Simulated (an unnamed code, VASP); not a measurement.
# WO3: VASP beside the unnamed code

Wanted: the spread between two codes on one cell, functional and k mesh.

Main program and level: unnamed code; plane waves, with VASP 6.6.1 beside it; band structure at LDA, spin-orbit coupling.

**1. The structure**

The structure is orthorhombic, space group Cmcm (No. 63). The conventional cell has a = 5.478 Å, b = 5.482 Å, c = 7.698 Å, α = 90.00°, β = 90.00°, γ = 90.00°. Nearest to W lie 6 O at 1.80 to 2.09 Å. O has 2 W at 1.94 Å nearest. O has 2 W at 1.80 to 2.09 Å nearest. Farther neighbours and most contacts between anions are not listed.

As a file:

```cif
data_structure
_symmetry_space_group_name_H-M 'Cmcm'
_symmetry_Int_Tables_number 63
_cell_length_a 5.4782
_cell_length_b 5.4815
_cell_length_c 7.6976
_cell_angle_alpha 90.000
_cell_angle_beta 90.000
_cell_angle_gamma 90.000
_cell_volume 231.15
loop_
_atom_site_label
_atom_site_type_symbol
_atom_site_symmetry_multiplicity
_atom_site_Wyckoff_symbol
_atom_site_fract_x
_atom_site_fract_y
_atom_site_fract_z
_atom_site_occupancy
W1 W 4 c 0.50000 0.95724 0.75000 1
O1 O 4 b 0.50000 0.00000 0.50000 1
O2 O 8 g 0.24904 0.75669 0.25000 1
```

**2. VASP: band structure, LDA, spin-orbit coupling**

The same path points are solved in both programs, so levels can be compared one by one.

Lines of VASP's logs that name or quote its potential files are left out.

The input, INCAR:

```
SYSTEM = WO3
PREC = Accurate
ENCUT = 440
EDIFF = 1E-08
NELM = 100
ISMEAR = 0
SIGMA = 0.01
LREAL = .FALSE.
ALGO = Normal
GGA = CA
LNONCOLLINEAR = .TRUE.
MAGMOM = 0 0 0 0 0 0 0 0 0 0 0 0 0 0 0 0 0 0 0 0 0 0 0 0
NBANDS = 80
GGA_COMPAT = .FALSE.
LASPH = .TRUE.
LSORBIT = .TRUE.
LMAXMIX = 4
LORBIT = 11
LWAVE = .TRUE.
LCHARG = .FALSE.
KPAR = 4
```

The input, POSCAR:

```
WO3
1.0
    2.7390828700     -2.7407524700      0.0000000000
    2.7390828700      2.7407524700      0.0000000000
    0.0000000000      0.0000000000      7.6975634000
W O
2 6
Direct
    0.5427626603      0.4572373397      0.7500000000
    0.4572373397      0.5427626603      0.2500000000
    0.5000000000      0.5000000000      0.5000000000
    0.5000000000      0.5000000000      0.0000000000
    0.4923503384      0.0057351137      0.2500000000
    0.9942648863      0.5076496616      0.2500000000
    0.5076496616      0.9942648863      0.7500000000
    0.0057351137      0.4923503384      0.7500000000
```

The input, KPOINTS:

```
Automatic mesh
0
Gamma
4 4 2
0 0 0
```

The input, KPOINTS_OPT:

```
Line mode
8
Line-mode
Reciprocal
  0.00000000   0.00000000   0.00000000 GAMMA
  0.49969550   0.49969550   0.00000000 X

  0.49969550   0.49969550   0.00000000 X
  0.00000000   0.50000000   0.00000000 S

  0.00000000   0.50000000   0.00000000 S
  0.00000000   0.50000000   0.50000000 R

  0.00000000   0.50000000   0.50000000 R
  0.49969550   0.49969550   0.50000000 A

  0.49969550   0.49969550   0.50000000 A
  0.00000000   0.00000000   0.50000000 Z

  0.00000000   0.00000000   0.50000000 Z
  0.00000000   0.00000000   0.00000000 GAMMA

  0.00000000   0.00000000   0.00000000 GAMMA
 -0.50000000   0.50000000   0.00000000 Y

 -0.50000000   0.50000000   0.00000000 Y
 -0.49969550   0.50030450   0.00000000 X1

 -0.49969550   0.50030450   0.00000000 X1
 -0.49969550   0.50030450   0.50000000 A1

 -0.49969550   0.50030450   0.50000000 A1
 -0.50000000   0.50000000   0.50000000 T

 -0.50000000   0.50000000   0.50000000 T
 -0.50000000   0.50000000   0.00000000 Y

  0.00000000   0.00000000   0.50000000 Z
 -0.50000000   0.50000000   0.50000000 T
```

The projector-augmented-wave data sets are W_sv_GW and O_GW (LDA family, release 64).

Run with:

```
$ mpirun -np 8 vasp_ncl
```

Numbers of over 12 decimals in the logs are rounded to 6 here.

Log:

```text
[banner, memory and clock lines left out]
running    8 mpi-ranks, on    1 nodes
 distrk:  each k-point on    2 cores,    4 groups
 distr:  one band on    1 cores,    2 groups

 POSCAR found type information on POSCAR W O
 POSCAR found :  2 types and       8 ions
|                                                                             |
|           W    W    AA    RRRRR   N    N  II  N    N   GGGG   !!!           |
|           W    W   A  A   R    R  NN   N  II  NN   N  G    G  !!!           |
|           W    W  A    A  R    R  N N  N  II  N N  N  G       !!!           |
|           W WW W  AAAAAA  RRRRR   N  N N  II  N  N N  G  GGG   !            |
|           WW  WW  A    A  R   R   N   NN  II  N   NN  G    G                |
|           W    W  A    A  R    R  N    N  II  N    N   GGGG   !!!           |
|                                                                             |
|     For optimal performance we recommend to set                             |
|       NCORE = 2 up to number-of-cores-per-socket                            |
|     NCORE specifies how many cores store one orbital (NPAR=cpu/NCORE).      |
|     This setting can greatly improve the performance of VASP for DFT.       |
|     The default, NCORE=1 might be grossly inefficient on modern             |
|     multi-core architectures or massively parallel machines. Do your        |
|     Unfortunately you need to use the default for GW and RPA                |
|     calculations (for HF NCORE is supported but not extensively tested      |
|     yet).                                                                   |
|                                                                             |

 LDA part: xc-table for (Slater(with rela. corr.)+CA(PZ))
 , standard interpolation
 POSCAR, INCAR and KPOINTS ok, starting setup
 FFT: planning ... GRIDC
 FFT: planning ... GRID_SOFT
 FFT: planning ... GRID
 WAVECAR not read
 entering main loop
       N       E                     dE             d eps       ncg     rms          rms(c)
DAV:   1     0.746856700283E+03    0.74686E+03   -0.34111E+04  2376   0.140E+03
DAV:   2    -0.389038192639E+02   -0.78576E+03   -0.75003E+03  3256   0.632E+02
DAV:   3    -0.107987519829E+03   -0.69084E+02   -0.68463E+02  2832   0.176E+02
DAV:   4    -0.110336577931E+03   -0.23491E+01   -0.23436E+01  3240   0.327E+01
DAV:   5    -0.110393493226E+03   -0.56915E-01   -0.56899E-01  2928   0.448E+00    0.102E+02
DAV:   6    -0.882530286677E+02    0.22140E+02   -0.10455E+02  3192   0.724E+01    0.146E+02
DAV:   7    -0.901727721859E+02   -0.19197E+01   -0.70219E+00  3128   0.168E+01    0.127E+02
DAV:   8    -0.935144255237E+02   -0.33417E+01   -0.43694E+01  3128   0.478E+01    0.173E+02
DAV:   9    -0.875046893332E+02    0.60097E+01   -0.12906E+01  2920   0.261E+01    0.280E+02
DAV:  10    -0.896984496902E+02   -0.21938E+01   -0.10709E+01  3176   0.195E+01    0.225E+02
DAV:  11    -0.874966060158E+02    0.22018E+01   -0.18755E+00  3208   0.103E+01    0.136E+02
DAV:  12    -0.869460318391E+02    0.55057E+00   -0.13647E+00  3136   0.789E+00    0.467E+01
DAV:  13    -0.869312026306E+02    0.14829E-01   -0.20196E-01  3352   0.333E+00    0.857E+00
DAV:  14    -0.869312388721E+02   -0.36241E-04   -0.85612E-03  3048   0.670E-01    0.771E+00
[...]
DAV:  19    -0.869246786549E+02    0.45975E-03   -0.10494E-03  3144   0.226E-01    0.206E-01
DAV:  20    -0.869246856754E+02   -0.70205E-05   -0.74119E-05  2904   0.669E-02    0.617E-02
DAV:  21    -0.869246886532E+02   -0.29778E-05   -0.46650E-06  3312   0.144E-02    0.113E-01
DAV:  22    -0.869246847359E+02    0.39173E-05   -0.54242E-06  3224   0.205E-02    0.314E-02
DAV:  23    -0.869246843433E+02    0.39259E-06   -0.15530E-06  3184   0.789E-03    0.290E-02
DAV:  24    -0.869246843175E+02    0.25799E-07   -0.12430E-07  3112   0.320E-03    0.199E-02
DAV:  25    -0.869246844643E+02   -0.14676E-06   -0.60119E-08  2944   0.163E-03    0.937E-04
DAV:  26    -0.869246844713E+02   -0.70131E-08   -0.19037E-09  1408   0.428E-04
   1 F= -.86924684E+02 E0= -.86924684E+02  d E =0.000000E+00  mag=    -0.0000    -0.0000    -0.0000
 Start KPOINTS_OPT (optional k-point list driver)
k-point batch [1-14\96]
       N       E                     dE             ncg
DAV:   1    -0.235714507627E+04   -0.22274E+05     2384
DAV:   2    -0.131629280626E+05   -0.10806E+05     3384
DAV:   3    -0.140533279696E+05   -0.89040E+03     2976
DAV:   4    -0.140930755370E+05   -0.39748E+02     3232
DAV:   5    -0.140941408896E+05   -0.10654E+01     3120
DAV:   6    -0.140941810744E+05   -0.40185E-01     3312
DAV:   7    -0.140941821600E+05   -0.10856E-02     3184
DAV:   8    -0.140941822155E+05   -0.55491E-04     3336
DAV:   9    -0.140941822192E+05   -0.36409E-05     2952
DAV:  10    -0.140941822195E+05   -0.32968E-06     2136
DAV:  11    -0.140941822195E+05   -0.33486E-07     1880
DAV:  12    -0.140941822195E+05   -0.23592E-08     1704
[...]
k-point batch [85-96\96]
       N       E                     dE             ncg
DAV:   1     0.218095720288E+04   -0.20173E+05     2064
DAV:   2    -0.702043530778E+04   -0.92014E+04     2880
DAV:   3    -0.778764105781E+04   -0.76721E+03     2504
DAV:   4    -0.782057915572E+04   -0.32938E+02     2776
DAV:   5    -0.782159047227E+04   -0.10113E+01     2752
DAV:   6    -0.782161786931E+04   -0.27397E-01     2816
DAV:   7    -0.782161874380E+04   -0.87450E-03     2808
DAV:   8    -0.782161878637E+04   -0.42570E-04     2816
DAV:   9    -0.782161878899E+04   -0.26149E-05     2496
DAV:  10    -0.782161878923E+04   -0.24074E-06     1864
DAV:  11    -0.782161878925E+04   -0.18093E-07     1640
DAV:  12    -0.782161878925E+04   -0.12715E-08     1408
 writing wavefunctions
```

OUTCAR, selected parts (step 2):

```text
ion  position               nearest neighbor table
   1  0.543  0.457  0.750-   7 1.80   8 1.80   3 1.94   4 1.94   7 2.09   8 2.09
   2  0.457  0.543  0.250-   5 1.80   6 1.80   3 1.94   4 1.94   6 2.09   5 2.09
   3  0.500  0.500  0.500-   1 1.94   2 1.94
   4  0.500  0.500  0.000-   1 1.94   2 1.94
   5  0.492  0.006  0.250-   2 1.80   2 2.09
   6  0.994  0.508  0.250-   2 1.80   2 2.09
   7  0.508  0.994  0.750-   1 1.80   1 2.09
   8  0.006  0.492  0.750-   1 1.80   1 2.09

  LATTYP: Found a base centered orthorhombic cell.
 ALAT       =     5.4781657400
 B/A-ratio  =     1.0006095471
 C/A-ratio  =     1.4051351794

 Subroutine GETGRP returns: Found  8 space group operations
 (whereof  4 operations were pure point group operations)

The static configuration has the point symmetry C_2h.
 The point group associated with its full space group is D_2h.

 Found     14 irreducible k-points:

   k-points           NKPTS =     14   k-points in BZ     NKDIM =     14   number of bands    NBANDS=     80

   dimension x,y,z NGX =    28 NGY =   28 NGZ =   54
   dimension x,y,z NGXF=    56 NGYF=   56 NGZF=  108

   ENCUT  =  440.0 eV  32.34 Ry    5.69 a.u.   6.63  6.63 13.17*2*pi/ulx,y,z

   NELECT =      64.0000    total number of electrons

 k-points in reciprocal lattice and weights: Automatic mesh
   0.00000000  0.00000000  0.00000000       0.031
   0.25000000  0.00000000  0.00000000       0.125
   0.50000000  0.00000000  0.00000000       0.062
   0.25000000  0.25000000  0.00000000       0.062
   0.50000000  0.25000000  0.00000000       0.125
  -0.25000000  0.25000000  0.00000000       0.062
   0.50000000  0.50000000  0.00000000       0.031
   0.00000000  0.00000000  0.50000000       0.031
   0.25000000  0.00000000  0.50000000       0.125
[...]
-0.25000000  0.25000000  0.50000000       0.062
   0.50000000  0.50000000  0.50000000       0.031

 average (electrostatic) potential at core
       1 -95.4514       2 -95.4514       3 -73.8015       4 -73.8015       5 -74.1648
       6 -74.1648       7 -74.1648       8 -74.1648

 E-fermi :   1.4661

 k-point     1 :       0.0000    0.0000    0.0000
  band No.  band energies     occupation
    ...
     60       0.0162      1.00000
     61       0.2334      1.00000
     62       0.2334      1.00000
     63       0.2564      1.00000
     64       0.2564      1.00000
     65       2.0342      0.00000
     66       2.0342      0.00000
     67       2.4049      0.00000
     68       2.4049      0.00000
     69       3.1497      0.00000
    ...

 k-point     2 :       0.2500    0.0000    0.0000
  band No.  band energies     occupation
    ...
     60      -0.0155      1.00000
     61       0.2396      1.00000
     62       0.2396      1.00000
     63       0.5838      1.00000
     64       0.5838      1.00000
     65       2.2251      0.00000
     66       2.2251      0.00000
     67       3.7358      0.00000
     68       3.7358      0.00000
     69       4.0308      0.00000
    ...

 k-point     3 :       0.5000    0.0000    0.0000
  band No.  band energies     occupation
    ...
     60      -0.0099      1.00000
     61       0.2453      1.00000
     62       0.2453      1.00000
     63       1.1997      1.00000
     64       1.1997      1.00000
     65       2.2410      0.00000
     66       2.2410      0.00000
     67       5.0053      0.00000
     68       5.0053      0.00000
     69       5.1948      0.00000
    ...

  Total       -8.4811302     -8.0374542    -14.4174827      0.0000000     -0.0000000      0.0000000
  in kB     -117.5725824   -111.4219709   -199.8673083      0.0000000     -0.0000000      0.0000000
  external PRESSURE =    -142.9539539 kB  Pullay stress =       0.0000000 kB

  energy-cutoff  :      440.00
  volume of cell :      115.57
      direct lattice vectors                 reciprocal lattice vectors
     2.739082870 -2.740752470  0.000000000     0.182542852 -0.182431652  0.000000000
     2.739082870  2.740752470  0.000000000     0.182542852  0.182431652  0.000000000
     0.000000000  0.000000000  7.697563400     0.000000000  0.000000000  0.129911239

 POSITION                                       TOTAL-FORCE (eV/Angst)
 -----------------------------------------------------------------------------------
      2.73908     -0.23440      5.77317        -0.000000     -0.272462      0.000000
      2.73908      0.23440      1.92439        -0.000000      0.272462     -0.000000
      2.73908      0.00000      3.84878        -0.000000      0.000000      0.000000
      2.73908      0.00000      0.00000        -0.000000      0.000000      0.000000
      1.36430     -1.33369      1.92439        -0.116258     -0.157027      0.000000
      4.11387     -1.33369      1.92439         0.116258     -0.157027      0.000000
      4.11387      1.33369      5.77317         0.116258      0.157027     -0.000000
      1.36430      1.33369      5.77317        -0.116258      0.157027      0.000000
 -----------------------------------------------------------------------------------
    total drift:                                0.000000      0.000000     -0.000000

  FREE ENERGIE OF THE ION-ELECTRON SYSTEM (eV)
  ---------------------------------------------------
  free  energy   TOTEN  =       -86.9246844713 eV

  energy  without entropy=      -86.9246844713  energy(sigma->0) =      -86.92468447

 Spin-Orbit-Coupling matrix elements
 Ion:    1  E_soc:     -3.1482163
 Ion:    2  E_soc:     -3.1482163
 Ion:    3  E_soc:     -0.0008262
 Ion:    4  E_soc:     -0.0008262
 Ion:    5  E_soc:     -0.0008286
 Ion:    6  E_soc:     -0.0008286
 Ion:    7  E_soc:     -0.0008286
 Ion:    8  E_soc:     -0.0008286

 total charge
# of ion       s       p       d       f       tot
--------------------------------------------------
    1        3.206   6.088   2.697   0.251  12.243
    2        3.206   6.088   2.697   0.251  12.243
    3        1.535   3.435   0.000   0.000   4.970
    4        1.535   3.435   0.000   0.000   4.970
    5        1.546   3.433   0.000   0.000   4.979
    6        1.546   3.433   0.000   0.000   4.979
    7        1.546   3.433   0.000   0.000   4.979
    8        1.546   3.433   0.000   0.000   4.979
--------------------------------------------------
tot         15.668  32.778   5.395   0.502  54.342

 magnetization (x)
# of ion       s       p       d       f       tot
--------------------------------------------------
    1        0.000   0.000   0.000   0.000   0.000
    2        0.000   0.000   0.000   0.000   0.000
    3        0.000   0.000   0.000   0.000   0.000
    4       -0.000  -0.000   0.000   0.000  -0.000
    5        0.000   0.000   0.000   0.000   0.000
    6        0.000  -0.000   0.000   0.000  -0.000
    7       -0.000  -0.000   0.000   0.000  -0.000
    8        0.000   0.000   0.000   0.000   0.000
--------------------------------------------------
tot         -0.000  -0.000   0.000   0.000  -0.000

 magnetization (y)
# of ion       s       p       d       f       tot
--------------------------------------------------
    1        0.000   0.000   0.000   0.000   0.000
    2        0.000   0.000   0.000   0.000   0.000
    3        0.000   0.000   0.000   0.000   0.000
    4        0.000   0.000   0.000   0.000   0.000
    5        0.000   0.000   0.000   0.000   0.000
    6        0.000   0.000   0.000   0.000   0.000
    7        0.000   0.000   0.000   0.000   0.000
    8        0.000   0.000   0.000   0.000   0.000
--------------------------------------------------
tot          0.000   0.000   0.000   0.000   0.000

 magnetization (z)
# of ion       s       p       d       f       tot
--------------------------------------------------
    1        0.000   0.000   0.000   0.000   0.000
    2        0.000   0.000   0.000   0.000   0.000
    3        0.000   0.000   0.000   0.000   0.000
    4        0.000   0.000   0.000   0.000   0.000
    5        0.000  -0.000   0.000   0.000  -0.000
    6       -0.000   0.000   0.000   0.000   0.000
    7        0.000  -0.000   0.000   0.000  -0.000
    8       -0.000   0.000   0.000   0.000   0.000
--------------------------------------------------
tot          0.000   0.000   0.000   0.000   0.000

[... 3 further parts left out ...]
```

The run ends at a pressure of -14.30 GPa, with forces up to 0.27 eV/Å.

(Continued in part 2 of 2.)

[Lines on the potential files, build, host, timing and source positions are cut from VASP's logs without a mark.]

[Logs are printed without paths, hosts, clocks, repeated set-up lines and the standing remarks that a program may print on its own settings, such as how far it seeks lower states.]

[Hosts, paths, dates, database ids (printed as entryN), source tags and the programs' standing remarks are cut or masked in the printed files.]
